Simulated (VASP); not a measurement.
# YSe (I4mm) in VASP: notebook

YSe is run at these levels: PBEsol; tasks: single point.

Program: VASP 6.6.1. These are calculated values, not measurements. Logs are shortened: lines on timing, memory, paths and dates and some standing lists are left out, and cuts for length are marked.

## 1. The cell of the first run

The structure is tetragonal, space group I4mm (No. 107). Conventional cell: a = 4.066 Å, b = 4.066 Å, c = 5.750 Å, α = 90.00°, β = 90.00°, γ = 90.00°. Y (site symmetry 4mm) has 6 Se at 2.78 to 2.97 Å within 3.7 Å. Within 3.7 Å of Se (site symmetry 4mm) lie 6 Y at 2.78 to 2.97 Å.

## 2. Single point, PBEsol (all Se atoms moved -0.100 Å, as atom 2 along Cartesian [0 0 1])

File INCAR:

```
ALGO = Normal ; EDIFF = 1E-6
ENCUT = 520 ; GGA = PS
ISIF = 2 ; ISMEAR = 0
LASPH = T ; LCHARG = T
LELF = T ; LREAL = F
LVHAR = T ; LWAVE = F
NBANDS = 16 ; NELM = 80
PREC = Accurate ; SIGMA = 0.15
```

File KPOINTS:

```
k-points
0
Gamma
  14 14 14
```

File POSCAR:

```
YSe
1.0
    0.0000000000      2.8750000000      2.8750000000
    2.8750000000      0.0000000000      2.8750000000
    2.8750000000      2.8750000000      0.0000000000
Y Se
1 1
Direct
    0.0000000000      0.0000000000      0.0000000000
    0.4826086957      0.4826086957      0.5173913043
```

Potentials or basis: VASP PAW PBE potentials, release 64 (Y_sv, Se).

On the command line:

```
$ cat potpaw_PBE.64/Y_sv/POTCAR potpaw_PBE.64/Se/POTCAR > POTCAR
$ mpirun -np 1 vasp_std > vasp.out
```

OUTCAR:

```text
EDIFF = 1E-6
   ENCUT = 520
   GGA = PS
   ISIF = 2
   ISMEAR = 0
   LASPH = T
   LREAL = F
   NELM = 80
   PREC = Accurate

 ion  position               nearest neighbor table
   1  0.000  0.000  0.000-   2 2.78   2 2.88   2 2.88   2 2.88   2 2.88   2 2.97
   2  0.483  0.483  0.517-   1 2.78   1 2.88   1 2.88   1 2.88   1 2.88   1 2.97

  LATTYP: Found a face centered cubic cell.
 ALAT       =     5.7500000000

  Lattice vectors:

 A1 = (   0.0000000000,   2.8750000000,   2.8750000000)
 A2 = (   2.8750000000,   0.0000000000,   2.8750000000)
 A3 = (   2.8750000000,   2.8750000000,   0.0000000000)

Analysis of symmetry for initial positions (statically):
=====================================================================
 Subroutine PRICEL returns:
 Original cell was already a primitive cell.

 Routine SETGRP: Setting up the symmetry group for a
 face centered cubic supercell.

 Subroutine GETGRP returns: Found  8 space group operations
 (whereof  8 operations were pure point group operations)
 out of a pool of 48 trial point group operations.

The static configuration has the point symmetry C_4v.

Analysis of symmetry for dynamics (positions and initial velocities):
=====================================================================
 Subroutine PRICEL returns:
 Original cell was already a primitive cell.

 Routine SETGRP: Setting up the symmetry group for a
 face centered cubic supercell.

 Subroutine GETGRP returns: Found  8 space group operations
 (whereof  8 operations were pure point group operations)
 out of a pool of 48 trial point group operations.

The dynamic configuration has the point symmetry C_4v.

 Subroutine INISYM returns: Found  8 space group operations
 (whereof  8 operations are pure point group operations),
 and found     1 'primitive' translations

----------------------------------------------------------------------------------------

                                     Primitive cell

  volume of cell :      47.5273

  direct lattice vectors                    reciprocal lattice vectors
     0.000000000  2.875000000  2.875000000    -0.173913043  0.173913043  0.173913043
     2.875000000  0.000000000  2.875000000     0.173913043 -0.173913043  0.173913043
     2.875000000  2.875000000  0.000000000     0.173913043  0.173913043 -0.173913043

  length of vectors
     4.065863992  4.065863992  4.065863992     0.301226227  0.301226227  0.301226227

  position of ions in fractional coordinates (direct lattice)
     0.000000000  0.000000000  0.000000000
     0.482608696  0.482608696  0.517391304

  ion indices of the primitive-cell ions
   primitive index   ion index
                 1           1
                 2           2

----------------------------------------------------------------------------------------

 KPOINTS: k-points

Automatic generation of k-mesh.
 Grid dimensions read from file:
 generate k-points for:   14   14   14

 Generating k-lattice:

  Cartesian coordinates                     Fractional coordinates (reciprocal lattice)
    -0.012422360  0.012422360  0.012422360     0.071428571  0.000000000  0.000000000
     0.012422360 -0.012422360  0.012422360     0.000000000  0.071428571  0.000000000
     0.012422360  0.012422360 -0.012422360     0.000000000  0.000000000  0.071428571

  Length of vectors
     0.021516159  0.021516159  0.021516159

  Shift w.r.t. Gamma in fractional coordinates (k-lattice)
     0.000000000  0.000000000  0.000000000

 Subroutine IBZKPT returns following result:
 ===========================================

 Found    244 irreducible k-points:

 Following reciprocal coordinates:
            Coordinates               Weight
  0.000000  0.000000  0.000000      1.000000
  0.071429  0.000000  0.000000      8.000000
  0.142857  0.000000  0.000000      8.000000
  0.214286  0.000000  0.000000      8.000000
  0.285714  0.000000  0.000000      8.000000
  0.357143  0.000000  0.000000      8.000000
[... 16 lines left out ...]
 -0.428571  0.071429  0.000000      8.000000
  0.000000 -0.428571  0.071429     16.000000
 [... further k-points ...]
   k-points           NKPTS =    244   k-points in BZ     NKDIM =    244   number of bands    NBANDS=     16
   number of dos      NEDOS =    301   number of ions     NIONS =      2
   total plane-waves  NPLWV =  27000
   dimension x,y,z NGX =    30 NGY =   30 NGZ =   30
   dimension x,y,z NGXF=    60 NGYF=   60 NGZF=   60
   ions per type =               1   1
   NGX,Y,Z   is equivalent  to a cutoff of  12.27, 12.27, 12.27 a.u.
   NGXF,Y,Z  is equivalent  to a cutoff of  24.53, 24.53, 24.53 a.u.
 SYSTEM =  unknown system
   PREC   = accura    normal or accurate (medium, high low for compatibility)
   ISTART =      0    job   : 0-new  1-cont  2-samecut
   ICHARG =      2    charge: 1-file 2-atom 10-const
   ISPIN  =      1    spin polarized calculation?
   LNONCOLLINEAR =      F non collinear calculations
   LSORBIT =      F    spin-orbit coupling
   LASPH  =      T    aspherical Exc in radial PAW
   ENCUT  =  520.0 eV  38.22 Ry    6.18 a.u.   7.56  7.56  7.56*2*pi/ulx,y,z
   NELM   =     80;   NELMIN=  2; NELMDL= -5     # of ELM steps
   EDIFF  = 0.1E-05   stopping-criterion for ELM
   LREAL  =      F    real-space projection
   EDIFFG = 0.1E-04   stopping-criterion for IOM
   NSW    =      0    number of steps for IOM
   IBRION =     -1    ionic relax: 0-MD 1-quasi-New 2-CG
   NFREE  =      0    steps in history (QN), initial steepest desc. (CG)
   ISIF   =      2    stress and relaxation
   ISYM   =      2    0-nonsym 1-usesym 2-fastsym
   POTIM  = 0.5000    time-step for ionic-motion
   TEBEG  =    0.0;   TEEND  =   0.0 temperature during run
   PSTRESS=    0.0 pullay stress
   NELECT =      17.0000    total number of electrons
   NUPDOWN=      -1.0000    fix difference up-down
   EMIN   =  10.00;   EMAX   =-10.00  energy-range for DOS
   EFERMI =   0.00;   METHOD = LEGACY
   ISMEAR =     0;   SIGMA  =   0.15  broadening in eV -4-tet -1-fermi 0-gaus
   EFERMI_NEDOS =   21; number of points for ismear=-14 and -15
   IALGO  =     38    algorithm
   IMIX   =      4    mixing-type and parameters
     AMIX     =   0.40;   BMIX     =  1.00
     AMIX_MAG =   1.60;   BMIX_MAG =  1.00
  volume/ion in A,a.u.               =      23.76       160.37
  Fermi-wavevector in a.u.,A,eV,Ry     =   1.162099  2.196050 18.374329  1.350475
  Thomas-Fermi vector in A             =   2.298664
   LORBIT       =      0    0 simple, 1 ext, 2 COOP (PROOUT), +10 PAW based schemes
   GGA     = PS    functional components
   LHFCALC =     F    Hartree Fock is set to
   AEXX    =    0.0000 exact exchange contribution
   IVDW    =     0    specifies the selected vdW correction
   LEPSILON=     F    determine dielectric tensor
   LRPA    =     F    only Hartree local field effects (RPA)
 non-spin polarized calculation
 Gauss-broadening in eV      SIGMA  =   0.15
  energy-cutoff  :      520.00
  volume of cell :       47.53
 maximum number of plane-waves:      1299
   NGX = 15   NGY = 15   NGZ = 15

 number of electron      17.0000001 magnetization

 Free energy of the ion-electron system (eV)
  ---------------------------------------------------
  ext. energy  EPLUGINS =         0.00000000
  ---------------------------------------------------
  free energy    TOTEN  =       -14.34840621 eV

  energy without entropy =      -14.33557047  energy(sigma->0) =      -14.34198834

 E-fermi :   5.8159     XC(G=0): -10.3174

 val. band max:        5.8066110026   @ k =   0.2857   0.0714   0.0000
 cond. band min:       5.8223161970   @ k =   0.3571   0.1429   0.0714
 fundamental gap:      0.0157051945
 Fermi energy:         5.8158700264

 k-point     1 :       0.0000    0.0000    0.0000
  band No.  band energies     occupation
      1     -37.7383      2.00000
      2     -17.7321      2.00000
      3     -17.7241      2.00000
      4     -17.7241      2.00000
      5      -9.2979      2.00000
      6       2.7848      2.00000
[... 8 lines left out ...]
     15      11.9209      0.00000
     16      17.7494      0.00000

 k-point     2 :       0.0714    0.0000    0.0000
  band No.  band energies     occupation
      1     -37.7375      2.00000
      2     -17.7430      2.00000
      3     -17.7288      2.00000
      4     -17.7250      2.00000
      5      -9.2511      2.00000
      6       2.4102      2.00000
[... 8 lines left out ...]
     15      12.1315      0.00000
     16      16.9700      0.00000

 k-point     3 :       0.1429    0.0000    0.0000
  band No.  band energies     occupation
      1     -37.7353      2.00000
      2     -17.7827      2.00000
      3     -17.7321      2.00000
      4     -17.7275      2.00000
      5      -9.1178      2.00000
      6       1.6653      2.00000
[... 8 lines left out ...]
     15      12.6739      0.00000
     16      15.7911      0.00000

 k-point     4 :       0.2143    0.0000    0.0000
  band No.  band energies     occupation
      1     -37.7322      2.00000
      2     -17.8400      2.00000
      3     -17.7359      2.00000
      4     -17.7311      2.00000
      5      -8.9192      2.00000
      6       0.8496      2.00000
[... 8 lines left out ...]
     15      13.1003      0.00000
     16      15.0821      0.00000
[... 324 lines left out ...]
 k-point    22 :       0.0000    0.5000    0.0714
  band No.  band energies     occupation
      1     -37.7223      2.00000
      2     -17.9995      2.00000
      3     -17.7518      2.00000
      4     -17.7473      2.00000
      5      -8.2731      2.00000
      6      -0.9154      2.00000
[... 8 lines left out ...]
     15      11.7316      0.00000
     16      12.3345      0.00000

 k-point    23 :      -0.4286    0.0714    0.0000
  band No.  band energies     occupation
      1     -37.7225      2.00000
      2     -17.9951      2.00000
      3     -17.7565      2.00000
      4     -17.7422      2.00000
      5      -8.2907      2.00000
      6      -0.8769      2.00000
[... 8 lines left out ...]
     15      12.0095      0.00000
     16      12.2584      0.00000

 k-point    24 :       0.0000   -0.4286    0.0714
  band No.  band energies     occupation
      1     -37.7225      2.00000
      2     -17.9954      2.00000
      3     -17.7533      2.00000
      4     -17.7452      2.00000
      5      -8.2904      2.00000
      6      -0.8770      2.00000
[... 8 lines left out ...]
     15      11.7607      0.00000
     16      12.3701      0.00000

 [... further k-points ...]
[... 5 lines left out ...]
  --------------------------------------------------------------------------------------
  -------------------------------------------------------------------------------------
  Total       -0.7463961     -0.7463961     -0.3894834      0.0000000      0.0000000      0.0000000
  in kB      -25.1614941    -25.1614941    -13.1297348      0.0000000      0.0000000      0.0000000
  external PRESSURE =     -21.1509077 kB  Pullay stress =       0.0000000 kB

 VOLUME and BASIS-vectors are now :
 -----------------------------------------------------------------------------
  energy-cutoff  :      520.00
  volume of cell :       47.53
      direct lattice vectors                 reciprocal lattice vectors
     0.000000000  2.875000000  2.875000000    -0.173913043  0.173913043  0.173913043
     2.875000000  0.000000000  2.875000000     0.173913043 -0.173913043  0.173913043
     2.875000000  2.875000000  0.000000000     0.173913043  0.173913043 -0.173913043

 POSITION                                       TOTAL-FORCE (eV/Angst)
 -----------------------------------------------------------------------------------
      0.00000      0.00000      0.00000         0.000000      0.000000     -0.629118
      2.87500      2.87500      2.77500         0.000000      0.000000      0.629118
 -----------------------------------------------------------------------------------
    total drift:                                0.000000      0.000000      0.000060

  FREE ENERGIE OF THE ION-ELECTRON SYSTEM (eV)
  ---------------------------------------------------
  free  energy   TOTEN  =       -14.3484062080 eV

  energy  without entropy=      -14.3355704697  energy(sigma->0) =      -14.34198834
```

Run time: 7.3 min. Hardware: 1 thread of AMD EPYC 7R13, shared host; peak memory 0.32 GiB.

What came out:

```
Free energy   : -14.3484 eV
Pressure      : -2.1 GPa
Largest force : 0.629 eV/Å
```

Forces in eV/Å, atoms in the order of the input:
```
Y    0.000  0.000 -0.629
Se   0.000  0.000  0.629
```

Levels at points of the mesh, in eV from the Fermi level:
```tsv
k point	band 5	band 6	band 7	band 8	band 9	band 10	band 11	band 12	band 13	band 14
(0.00, 0.00, 0.00)	-15.11	-3.03	-3.02	-3.02	-0.19	-0.15	-0.15	0.58	0.61	0.66
(0.50, 0.00, 0.00)	-14.07	-6.82	-4.82	-4.82	1.63	2.27	2.27	2.35	5.31	5.42
(0.50, 0.50, 0.00)	-14.51	-5.42	-3.85	-3.85	-2.13	1.67	2.38	3.15	3.15	3.30
(0.00, 0.50, 0.50)	-14.51	-5.43	-3.92	-3.85	-2.04	1.68	2.37	3.15	3.16	3.38
```

Caveat: the cell differs from its parent crystal (all Se atoms moved -0.100 Å, as atom 2 along Cartesian [0 0 1]); the PAW data sets were made with another functional, which shifts forces and pressure a little.

## 3. Single point, PBEsol (all Se atoms moved +0.050 Å, as atom 2 along Cartesian [0 0 1])

File INCAR:

```
SYSTEM = YSe
PREC     = Accurate       ! precision mode
ENCUT    = 520            ! plane-wave cutoff, eV
EDIFF    = 1E-6           ! SCF threshold, eV
ISMEAR   = 0              ! smearing method
SIGMA    = 0.15           ! smearing width, eV
LREAL    = .False.        ! projectors in reciprocal space
LASPH    = .True.         ! aspherical terms in the spheres
NELM     = 60             ! most SCF steps
ALGO     = Normal         ! electronic algorithm
ISIF     = 2              ! what is computed and relaxed
LWAVE    = .False.        ! write WAVECAR
LCHARG   = .True.         ! write CHGCAR
GGA      = PS             ! functional
LELF     = .True.         ! ELF
LVHAR    = .True.       
NBANDS   = 16             ! bands
```

File KPOINTS:

```
Automatic mesh
0
Gamma
  14 14 14
  0 0 0
```

Edit POSCAR of step 2 so:

```diff
@@ -9,2 +9,2 @@
     0.0000000000      0.0000000000      0.0000000000
-    0.4826086957      0.4826086957      0.5173913043
+    0.5086956522      0.5086956522      0.4913043478
```

Potentials or basis: VASP PAW PBE potentials, release 64 (Y_sv, Se).

On the command line:

```
$ cat potpaw_PBE.64/Y_sv/POTCAR potpaw_PBE.64/Se/POTCAR > POTCAR
$ mpirun -np 1 vasp_std > vasp.out
```

OUTCAR:

```text
SYSTEM = YSe
   PREC = Accurate
   ENCUT = 520
   EDIFF = 1E-6
   ISMEAR = 0
   LREAL = .False.
   LASPH = .True.
   NELM = 60
   ISIF = 2
   GGA = PS

 ion  position               nearest neighbor table
   1  0.000  0.000  0.000-   2 2.82   2 2.88   2 2.88   2 2.88   2 2.88   2 2.93
   2  0.509  0.509  0.491-   1 2.82   1 2.88   1 2.88   1 2.88   1 2.88   1 2.93

  LATTYP: Found a face centered cubic cell.
 ALAT       =     5.7500000000

  Lattice vectors:

 A1 = (   0.0000000000,   2.8750000000,   2.8750000000)
 A2 = (   2.8750000000,   0.0000000000,   2.8750000000)
 A3 = (   2.8750000000,   2.8750000000,   0.0000000000)
[... 625 lines left out ...]
      5      -8.2878      2.00000
      6      -0.8781      2.00000
[... 8 lines left out ...]
     15      11.7875      0.00000
     16      12.2585      0.00000

 [... further k-points ...]
[... 5 lines left out ...]
  --------------------------------------------------------------------------------------
  -------------------------------------------------------------------------------------
  Total       -0.7349862     -0.7349862     -0.6462279      0.0000000      0.0000000      0.0000000
  in kB      -24.7768581    -24.7768581    -21.7847581      0.0000000      0.0000000      0.0000000
  external PRESSURE =     -23.7794914 kB  Pullay stress =       0.0000000 kB

 VOLUME and BASIS-vectors are now :
 -----------------------------------------------------------------------------
  energy-cutoff  :      520.00
  volume of cell :       47.53
      direct lattice vectors                 reciprocal lattice vectors
     0.000000000  2.875000000  2.875000000    -0.173913043  0.173913043  0.173913043
     2.875000000  0.000000000  2.875000000     0.173913043 -0.173913043  0.173913043
     2.875000000  2.875000000  0.000000000     0.173913043  0.173913043 -0.173913043

 POSITION                                       TOTAL-FORCE (eV/Angst)
 -----------------------------------------------------------------------------------
      0.00000      0.00000      0.00000         0.000000      0.000000      0.309747
      2.87500      2.87500      2.92500         0.000000      0.000000     -0.309747
 -----------------------------------------------------------------------------------
    total drift:                               -0.000000     -0.000000     -0.000014

  FREE ENERGIE OF THE ION-ELECTRON SYSTEM (eV)
  ---------------------------------------------------
  free  energy   TOTEN  =       -14.3718119000 eV

  energy  without entropy=      -14.3590148673  energy(sigma->0) =      -14.36541338
```

stdout:

```text
POSCAR found type information on POSCAR Y Se
 POSCAR found :  2 types and       2 ions
 scaLAPACK will be used
 -----------------------------------------------------------------------------
|                                                                             |
|                                                                             |
|     You enforced a specific xc type in the INCAR file but a different       |
|     I HOPE YOU KNOW WHAT YOU ARE DOING!                                     |
|                                                                             |
 -----------------------------------------------------------------------------

 LDA part: xc-table for (Slater+PW92), standard interpolation
 POSCAR, INCAR and KPOINTS ok, starting setup
 FFT: planning ... GRIDC
 FFT: planning ... GRID_SOFT
 FFT: planning ... GRID
 WAVECAR not read
 entering main loop
```

It took 6.8 min on 1 thread of AMD EPYC 7R13, shared host; peak memory 0.32 GiB.

Results:

| Item | Value |
| --- | --- |
| Free energy | -14.3718 eV |
| Pressure | -2.4 GPa |
| Largest force | 0.310 eV/Å |

Forces on the atoms (eV/Å):
```
Y    0.000  0.000  0.310
Se   0.000  0.000 -0.310
```

Caveat: the cell differs from its parent crystal (all Se atoms moved +0.050 Å, as atom 2 along Cartesian [0 0 1]); the PAW data sets were made with another functional, which shifts forces and pressure a little.

(Continued in part 2 of 2.)
